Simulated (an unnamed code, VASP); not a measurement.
# Ca4IF8 in two plane-wave programs, part 2 of 2

One calculation is typed for both programs; each brings its own data sets and cutoff. How far apart do they land?

VASP 6.6.1 and the unnamed code.

So far: The starting structure; the unnamed code: single point, r2SCAN with rVV10.

## 3. VASP: single point, r2SCAN with rVV10

Level of this step: r2SCAN with rVV10; plane waves and PAW (Ca_pv, F, I) (VASP).

The same cell, functional, mesh and smearing now go to VASP, with its own data sets and cutoff.

Lines of VASP's logs that name or quote its potential files are left out.

File INCAR:

```
SYSTEM = Ca4IF8
PREC = Normal
ENCUT = 400
EDIFF = 1E-05
NELM = 120
ISMEAR = 0
SIGMA = 0.05
LREAL = Auto
ALGO = Normal
METAGGA = R2SCAN
LUSE_VDW = .TRUE.
IVDW_NL = 2
BPARAM = 11.95
CPARAM = 0.0093
LASPH = .TRUE.
LORBIT = 11
LWAVE = .FALSE.
LCHARG = .FALSE.
NCORE = 4
IDIPOL = 3
LDIPOL = .TRUE.
DIPOL = 0.5 0.5 0.423
ISYM = 0
```

File POSCAR:

```
Ca4IF8
1.0
    7.7251415845      0.0000000000      0.0000000000
    0.0000000000      5.4625000000      0.0000000000
    0.0000000000      0.0000000000     25.6649561883
Ca F I
8 16 2
Direct
    0.2500000000      0.5000000000      0.2902790900
    0.7500000000      0.5000000000      0.2902790900
    0.5000000000      0.0000000000      0.3655289900
    0.0000000000      0.0000000000      0.3655289900
    0.7503650675      0.5014076944      0.4424857380
    0.2504982758      0.4942563428      0.4434021387
    0.0030276239      0.9922717215      0.5105035193
    0.4957677037      0.9910473468      0.5111516725
    0.5000000000      0.7500000000      0.2902790900
    0.0000000000      0.7500000000      0.2902790900
    0.5000000000      0.2500000000      0.2902790900
    0.0000000000      0.2500000000      0.2902790900
    0.7500000000      0.2500000000      0.3655289900
    0.2500000000      0.2500000000      0.3655289900
    0.7500000000      0.7500000000      0.3655289900
    0.2500000000      0.7500000000      0.3655289900
    0.0017267587      0.7452386775      0.4393426530
    0.4988791876      0.7452510464      0.4397629688
    0.9971675546      0.2480071738      0.4408876890
    0.5038473454      0.2471506352      0.4412733794
    0.2494422925      0.2310644289      0.5150038855
    0.7533786406      0.2451728235      0.5184950723
    0.2494080624      0.7547007554      0.5154239232
    0.7510679554      0.7639104069      0.5138073204
    0.5897592749      0.0681861427      0.7147557117
    0.6869423976      0.2049066518      0.6178038073
```

File KPOINTS:

```
Automatic mesh
0
Gamma
2 3 1
0 0 0
```

PAW data sets: Ca_pv, F and I (PBE family, release 64).

Started as:

```sh
$ mpirun -np 4 vasp_std
```

Numbers of over 12 decimals in the logs are rounded to 6 here.

The log of the run:

```text
[banner, memory and clock lines left out]
running    4 mpi-ranks, on    1 nodes
 distrk:  each k-point on    4 cores,    1 groups
 distr:  one band on    4 cores,    1 groups

 POSCAR found type information on POSCAR CaF I
 POSCAR found :  3 types and      26 ions
|                                                                             |
|               ----> ADVICE to this user running VASP <----                  |
|                                                                             |
|     You have switched on vdW-DFT.                                           |
|     This routine was written and supplied by Jiri Klimes. We recommend      |
|     that you carefully read and cite the following publications:            |
|       J. Klimes, D.R. Bowler, A. Michelides                                 |
|          J. Phys.: Cond Matt. 22 022201 (2010)                              |
|       J. Klimes, D.R. Bowler, A. Michelides                                 |
|          Phys. Rev. B. 83, 195131 (2011)                                    |
|     and references therein.                                                 |
|                                                                             |

|                                                                             |
|               ----> ADVICE to this user running VASP <----                  |
|                                                                             |
|     You enforced a specific xc type in the INCAR file but a different       |
|     [... a line on the potential file left out ...]
|     I HOPE YOU KNOW WHAT YOU ARE DOING!                                     |
|                                                                             |

 LDA part: xc-table for (None), standard interpolation
 POSCAR, INCAR and KPOINTS ok, starting setup
 FFT: planning ... GRIDC
 FFT: planning ... GRID_SOFT
 FFT: planning ... GRID
 WAVECAR not read
 entering main loop
       N       E                     dE             d eps       ncg     rms          rms(c)
Total rVV10 correction in eV:      6.2819329   202.9199017
DAV:   1     0.354199809098E+04    0.35420E+04   -0.58651E+04  1146   0.162E+03
DAV:   2     0.121094448807E+04   -0.23311E+04   -0.22489E+04   976   0.546E+02
DAV:   3    -0.619270489552E+02   -0.12729E+04   -0.12364E+04  1432   0.306E+02
DAV:   4    -0.297066817303E+03   -0.23514E+03   -0.23397E+03  1394   0.164E+02
DAV:   5    -0.304105710107E+03   -0.70389E+01   -0.70186E+01  1400   0.380E+01    0.190E+01
Total rVV10 correction in eV:      6.5155157   202.9324587
DAV:   6    -0.246875698297E+03    0.57230E+02   -0.21105E+01  1464   0.293E+01    0.859E+00
Total rVV10 correction in eV:      6.6939507   202.9359008
DAV:   7    -0.246217844217E+03    0.65785E+00   -0.12465E+01  1504   0.149E+01    0.617E+00
Total rVV10 correction in eV:      6.7312427   202.9365253
DAV:   8    -0.247009143599E+03   -0.79130E+00   -0.10531E+01  1408   0.196E+01    0.598E+00
Total rVV10 correction in eV:      6.8533718   202.9388854
DAV:   9    -0.245915020513E+03    0.10941E+01   -0.49976E+00  1408   0.108E+01    0.810E-01
Total rVV10 correction in eV:      6.8793782   202.9380356
DAV:  10    -0.245894902239E+03    0.20118E-01   -0.47870E-01  1368   0.352E+00    0.563E-01
Total rVV10 correction in eV:      6.8991239   202.9368834
DAV:  11    -0.245862000835E+03    0.32901E-01   -0.48595E-02  1488   0.143E+00    0.378E-01
Total rVV10 correction in eV:      6.9112022   202.9352625
DAV:  12    -0.245848945861E+03    0.13055E-01   -0.50889E-02  1464   0.143E+00    0.193E-01
Total rVV10 correction in eV:      6.9143143   202.9337405
DAV:  13    -0.245849391388E+03   -0.44553E-03   -0.30873E-02  1408   0.860E-01    0.183E-01
Total rVV10 correction in eV:      6.9156418   202.9329802
DAV:  14    -0.245849228219E+03    0.16317E-03   -0.45494E-03  1280   0.346E-01    0.140E-01
Total rVV10 correction in eV:      6.9164259   202.9304960
DAV:  15    -0.245851418366E+03   -0.21901E-02   -0.41856E-03  1352   0.323E-01    0.958E-02
Total rVV10 correction in eV:      6.9166548   202.9286826
DAV:  16    -0.245853349631E+03   -0.19313E-02   -0.22452E-03  1288   0.233E-01    0.101E-01
Total rVV10 correction in eV:      6.9166698   202.9273712
DAV:  17    -0.245854316830E+03   -0.96720E-03   -0.21614E-03  1392   0.298E-01    0.514E-02
Total rVV10 correction in eV:      6.9161911   202.9260870
DAV:  18    -0.245855278668E+03   -0.96184E-03   -0.49538E-04  1336   0.128E-01    0.361E-02
Total rVV10 correction in eV:      6.9162618   202.9247085
DAV:  19    -0.245856164384E+03   -0.88572E-03   -0.45500E-04  1200   0.117E-01    0.194E-02
Total rVV10 correction in eV:      6.9162287   202.9239569
DAV:  20    -0.245856971739E+03   -0.80736E-03   -0.24364E-04  1272   0.915E-02    0.164E-02
Total rVV10 correction in eV:      6.9161437   202.9234676
DAV:  21    -0.245857314442E+03   -0.34270E-03   -0.92702E-05  1216   0.470E-02    0.182E-02
Total rVV10 correction in eV:      6.9162495   202.9230338
DAV:  22    -0.245857528121E+03   -0.21368E-03   -0.28533E-05   776   0.319E-02    0.137E-02
Total rVV10 correction in eV:      6.9162668   202.9227022
DAV:  23    -0.245857727569E+03   -0.19945E-03   -0.40147E-05   848   0.346E-02    0.756E-03
Total rVV10 correction in eV:      6.9162553   202.9226203
DAV:  24    -0.245857735590E+03   -0.80213E-05   -0.18615E-05   776   0.255E-02
Total rVV10 correction in eV:      6.9161900   202.9225640
Total rVV10 correction in eV:      6.9162568   202.9225616
   1 F= -.24585774E+03 E0= -.24585774E+03  d E =-.146386E-16
```

Parts of OUTCAR (step 3):

```text
ion  position               nearest neighbor table
   1  0.250  0.500  0.290-  14 2.37  16 2.37  11 2.37  12 2.37   9 2.37  10 2.37   3 3.86   4 3.86
                             3 3.86   4 3.86   2 3.86   2 3.86   6 3.93
   2  0.750  0.500  0.290-  13 2.37  15 2.37  11 2.37  12 2.37   9 2.37  10 2.37   3 3.86   4 3.86
                             3 3.86   4 3.86   1 3.86   1 3.86   5 3.91
   3  0.500  0.000  0.366-  18 2.36  11 2.37   9 2.37  14 2.37  15 2.37  16 2.37  13 2.37  20 2.37
                             8 3.74   2 3.86   1 3.86   1 3.86   2 3.86   4 3.86   4 3.86   6 3.87
   4  0.000  0.000  0.366-  17 2.35  19 2.36  10 2.37  12 2.37  15 2.37  16 2.37  13 2.37  14 2.37
                             7 3.72   2 3.86   1 3.86   1 3.86   2 3.86   3 3.86   3 3.86   6 3.88
   5  0.750  0.501  0.442-  24 2.33  17 2.36  19 2.36  18 2.36  20 2.36  15 2.40  22 2.40  13 2.41
                             7 3.75   8 3.76   7 3.82   8 3.84   6 3.86   6 3.86   4 3.88   3 3.88
   6  0.250  0.494  0.443-  23 2.33  21 2.33  18 2.36  17 2.36  19 2.38  20 2.38  14 2.40  16 2.44
                             8 3.74   7 3.74   7 3.76   8 3.76   5 3.86   5 3.86   3 3.87   4 3.88
   7  0.003  0.992  0.511-  19 2.27  17 2.27  23 2.31  21 2.31  24 2.31  22 2.38   4 3.72   6 3.74
                             5 3.75   6 3.76   8 3.81   5 3.82  26 3.86   8 3.92
   8  0.496  0.991  0.511-  18 2.27  20 2.28  23 2.30  21 2.31  24 2.33  22 2.43  26 3.32   3 3.74
                             6 3.74   5 3.76   6 3.76   7 3.81   5 3.84   7 3.92
   9  0.500  0.750  0.290-   3 2.37   2 2.37   1 2.37
  10  0.000  0.750  0.290-   4 2.37   2 2.37   1 2.37
  11  0.500  0.250  0.290-   3 2.37   2 2.37   1 2.37
  12  0.000  0.250  0.290-   4 2.37   2 2.37   1 2.37
  13  0.750  0.250  0.366-   2 2.37   3 2.37   4 2.37   5 2.41
  14  0.250  0.250  0.366-   1 2.37   3 2.37   4 2.37   6 2.40
  15  0.750  0.750  0.366-   2 2.37   3 2.37   4 2.37   5 2.40
  16  0.250  0.750  0.366-   1 2.37   3 2.37   4 2.37   6 2.44
  17  0.002  0.745  0.439-   7 2.27   4 2.35   5 2.36   6 2.36
  18  0.499  0.745  0.440-   8 2.27   5 2.36   3 2.36   6 2.36
  19  0.997  0.248  0.441-   7 2.27   5 2.36   4 2.36   6 2.38
  20  0.504  0.247  0.441-   8 2.28   5 2.36   3 2.37   6 2.38
  21  0.249  0.231  0.515-   7 2.31   8 2.31   6 2.33
  22  0.753  0.245  0.518-   7 2.38   5 2.40   8 2.43  26 2.61
  23  0.249  0.755  0.515-   8 2.30   7 2.31   6 2.33
  24  0.751  0.764  0.514-   7 2.31   5 2.33   8 2.33
  25  0.590  0.068  0.715-  26 2.70
  26  0.687  0.205  0.618-  22 2.61  25 2.70   8 3.32   7 3.86

 Found      4 irreducible k-points:

   k-points           NKPTS =      4   k-points in BZ     NKDIM =      4   number of bands    NBANDS=    114

   dimension x,y,z NGX =    40 NGY =   28 NGZ =  126
   dimension x,y,z NGXF=    80 NGYF=   56 NGZF=  252

   ENCUT  =  400.0 eV  29.40 Ry    5.42 a.u.  12.60  8.91 41.85*2*pi/ulx,y,z

   NELECT =     190.0000    total number of electrons

 k-points in reciprocal lattice and weights: Automatic mesh
   0.00000000  0.00000000  0.00000000       0.167
   0.50000000  0.00000000  0.00000000       0.167
   0.00000000  0.33333333  0.00000000       0.333
   0.50000000  0.33333333  0.00000000       0.333

 dipolmoment           0.000000      0.000000      0.380708 electrons x Angstroem

 average (electrostatic) potential at core
       1 -54.9713       2 -54.9810       3 -53.8596       4 -53.8476       5 -54.0367
       6 -53.9949       7 -54.4490       8 -54.3839       9 -84.4898      10 -84.4874
      11 -84.4960      12 -84.4935      13 -84.9563      14 -84.9882      15 -84.9704
      16 -84.8688      17 -85.2629      18 -85.2468      19 -85.2916      20 -85.2706
      21 -84.4518      22 -84.9895      23 -84.5114      24 -84.5125      25-102.7719
      26-103.3222

 E-fermi :  -2.8121

 k-point     1 :       0.0000    0.0000    0.0000
  band No.  band energies     occupation
    ...
     91      -4.6841      2.00000
     92      -4.6316      2.00000
     93      -4.6158      2.00000
     94      -3.2659      2.00000
     95      -3.1041      2.00000
     96      -0.6583      0.00000
     97       1.1792      0.00000
     98       2.0085      0.00000
     99       2.1910      0.00000
    100       2.9397      0.00000
    ...

 k-point     2 :       0.5000    0.0000    0.0000
  band No.  band energies     occupation
    ...
     91      -4.6531      2.00000
     92      -4.6508      2.00000
     93      -4.6334      2.00000
     94      -3.2665      2.00000
     95      -3.1041      2.00000
     96      -0.6520      0.00000
     97       1.7748      0.00000
     98       1.7790      0.00000
     99       2.7564      0.00000
    100       2.7945      0.00000
    ...

 k-point     3 :       0.0000    0.3333    0.0000
  band No.  band energies     occupation
    ...
     91      -5.0443      2.00000
     92      -4.8873      2.00000
     93      -4.8150      2.00000
     94      -3.2570      2.00000
     95      -3.1794      2.00000
     96      -0.6435      0.00000
     97       1.6743      0.00000
     98       2.6383      0.00000
     99       2.7319      0.00000
    100       3.1959      0.00000
    ...

  Total      -30.5859935    -21.0075875    -21.2986619      0.0635764      0.3669539      0.0305359
  in kB      -45.2475167    -31.0776620    -31.5082641      0.0940521      0.5428547      0.0451733
  external PRESSURE =     -35.9444809 kB  Pullay stress =       0.0000000 kB

  energy-cutoff  :      400.00
  volume of cell :     1083.02
      direct lattice vectors                 reciprocal lattice vectors
     7.725141585  0.000000000  0.000000000     0.129447466  0.000000000  0.000000000
     0.000000000  5.462500000  0.000000000     0.000000000  0.183066362  0.000000000
     0.000000000  0.000000000 25.664956188     0.000000000  0.000000000  0.038963636

 POSITION                                       TOTAL-FORCE (eV/Angst)
 -----------------------------------------------------------------------------------
      1.93129      2.73125      7.45000        -0.001542      0.028378      1.425325
      5.79386      2.73125      7.45000         0.002456      0.003208      1.400620
      3.86257      0.00000      9.38129        -0.010408     -0.036040     -0.600185
      0.00000      0.00000      9.38129         0.017895     -0.031881     -0.640365
      5.79668      2.73894     11.35638        -0.004280     -0.004540      0.024617
      1.93513      2.69988     11.37990        -0.005194     -0.004704      0.004949
      0.02339      5.42028     13.10205        -0.010492      0.000876     -0.017270
      3.82988      5.41360     13.11869         0.013549     -0.003286     -0.019824
      3.86257      4.09688      7.45000         0.005199     -0.587614     -0.351880
      0.00000      4.09688      7.45000        -0.013194     -0.588834     -0.344360
      3.86257      1.36563      7.45000        -0.003914      0.591711     -0.347085
      0.00000      1.36563      7.45000        -0.003217      0.593019     -0.352228
      5.79386      1.36563      9.38129        -0.002586      0.151597     -0.047967
      1.93129      1.36563      9.38129         0.013848      0.127405      0.050090
      5.79386      4.09688      9.38129        -0.004966     -0.133593     -0.010361
      1.93129      4.09688      9.38129         0.015558     -0.147275     -0.051915
      0.01334      4.07087     11.27571         0.000249      0.001548      0.035039
      3.85391      4.07093     11.28650        -0.006574     -0.025041     -0.003461
      7.70326      1.35474     11.31536        -0.000619     -0.009920     -0.007019
      3.89229      1.35006     11.32526        -0.006993      0.009535     -0.003701
      1.92698      1.26219     13.21755        -0.008919     -0.017284     -0.025974
      5.81996      1.33926     13.30715         0.022196      0.008859     -0.040232
      1.92671      4.12255     13.22833        -0.005523     -0.015291     -0.015755
      5.80211      4.17286     13.18684        -0.007873      0.030119     -0.010123
      4.55597      0.37247     18.34417         0.007656      0.032758     -0.012712
      5.30673      1.11930     15.85591        -0.002316      0.026290     -0.038226
 -----------------------------------------------------------------------------------
    total drift:                               -0.010306     -0.004234     -0.012238

  FREE ENERGIE OF THE ION-ELECTRON SYSTEM (eV)
  ---------------------------------------------------
  free  energy   TOTEN  =      -245.8577355903 eV

  energy  without entropy=     -245.8577355903  energy(sigma->0) =     -245.85773559

 vacuum level on the upper side and lower side of the slab         3.271         1.618

 total charge
# of ion       s       p       d       tot
------------------------------------------
    1        0.181   6.139   0.435   6.755
    2        0.181   6.139   0.435   6.756
    3        0.203   6.178   0.503   6.884
    4        0.204   6.179   0.506   6.888
    5        0.201   6.176   0.499   6.877
    6        0.201   6.175   0.497   6.873
    7        0.205   6.172   0.519   6.895
    8        0.206   6.173   0.516   6.895
    9        1.770   4.407   0.000   6.177
   10        1.770   4.407   0.000   6.177
   11        1.770   4.407   0.000   6.177
   12        1.770   4.407   0.000   6.177
   13        1.771   4.427   0.000   6.198
   14        1.771   4.427   0.000   6.198
   15        1.771   4.428   0.000   6.199
   16        1.771   4.426   0.000   6.197
   17        1.772   4.437   0.000   6.209
   18        1.772   4.437   0.000   6.209
   19        1.772   4.436   0.000   6.208
   20        1.771   4.435   0.000   6.206
   21        1.771   4.416   0.000   6.187
   22        1.774   4.395   0.000   6.169
   23        1.771   4.417   0.000   6.188
   24        1.771   4.416   0.000   6.187
   25        1.521   2.737   0.020   4.277
   26        1.540   2.669   0.036   4.244
--------------------------------------------------
tot         32.978 125.462   3.965 162.405

[... 1 further part left out ...]
```

## 4. Comparison

Known differences besides the potentials themselves: VASP keeps PBE cores, the unnamed code makes them for the functional; the data sets hold 226 valence electrons in the unnamed code (default PAW (the set named soft_2) files) and 190 in VASP; the cutoff is 500 eV in the unnamed code and 400 eV in VASP (PREC = Normal, projectors in real space). Total energies have different zeros and are not compared.

The two programs side by side:

| quantity | unnamed code | VASP | difference |
| --- | --- | --- | --- |
| gap on the k mesh (eV) | 2.460 | 2.446 | +0.014 |

Forces on 10 of the 26 atoms, those with the largest forces and the largest differences (eV/Å; atoms numbered as in POSCAR):

| atom | unnamed code x, y, z | VASP x, y, z |
| --- | --- | --- |
| Ca1 | -0.002, 0.026, 1.465 | -0.002, 0.028, 1.425 |
| Ca2 | 0.002, 0.001, 1.440 | 0.002, 0.003, 1.401 |
| Ca4 | 0.018, -0.033, -0.640 | 0.018, -0.032, -0.640 |
| Ca7 | 0.027, -0.001, -0.088 | -0.010, 0.001, -0.017 |
| Ca8 | -0.032, -0.017, -0.106 | 0.014, -0.003, -0.020 |
| F9 | 0.010, -0.608, -0.300 | 0.005, -0.588, -0.352 |
| F10 | -0.009, -0.609, -0.302 | -0.013, -0.589, -0.344 |
| F11 | 0.000, 0.607, -0.293 | -0.004, 0.592, -0.347 |
| F12 | 0.000, 0.609, -0.295 | -0.003, 0.593, -0.352 |
| F24 | -0.006, 0.049, -0.075 | -0.008, 0.030, -0.010 |

The forces differ by 24 meV/Å r.m.s., which is 8.3 % of the r.m.s. force of 0.29 eV/Å (both taken over all components). A gap on the mesh is an upper bound, since the band edges may lie between its points.

## 5. What the set-up changes

Further runs change the set-up of one program: the unnamed code's method, potentials or start, or VASP's data sets, cutoff or form of LDA. The table gives the unnamed code less VASP for each quantity, since a change that brings one quantity closer may part another.

| run | r.m.s. force difference (meV/Å) | gap on the k mesh (eV) |
| --- | --- | --- |
| as above | 24 | 0.014 |
| cores kept as stored | 25 | 0.014 |
| norm-conserving potentials (cutoff 1143 eV) | 32 | -0.13 |

Wall times of the further runs, in the table's order: the unnamed code 94 s and the unnamed code 6.2 min, on 8 threads of Arm Neoverse N1, shared host.

## 6. What came out

```json
{"r.m.s. force difference (single point, r2SCAN with rVV10)": "8.3 % of the r.m.s. force"}
```

In words: The r.m.s. force difference is 8.3 % of the r.m.s. force (single point, r2SCAN with rVV10), beyond the 3 % picked in this series as the mark of a large difference. Single point, r2SCAN with rVV10, norm-conserving potentials (cutoff 1143 eV): r.m.s. force difference goes from 24 to 32 meV/Å; the difference in gap on the k mesh goes from 0.014 to -0.13 eV. 1 further run of this series is not shown here. Such differences can come from data sets, numerical settings and the points named under the comparisons, not from the functional's error against experiment.

[Lines on the potential files, build, host, timing and source positions are cut from VASP's logs without a mark.]

[Logs are printed without paths, hosts, clocks, repeated set-up lines and the standing remarks that a program may print on its own settings, such as how far it seeks lower states.]

[Hosts, paths, dates, database ids (printed as entryN), source tags and the programs' standing remarks are cut or masked in the printed files.]
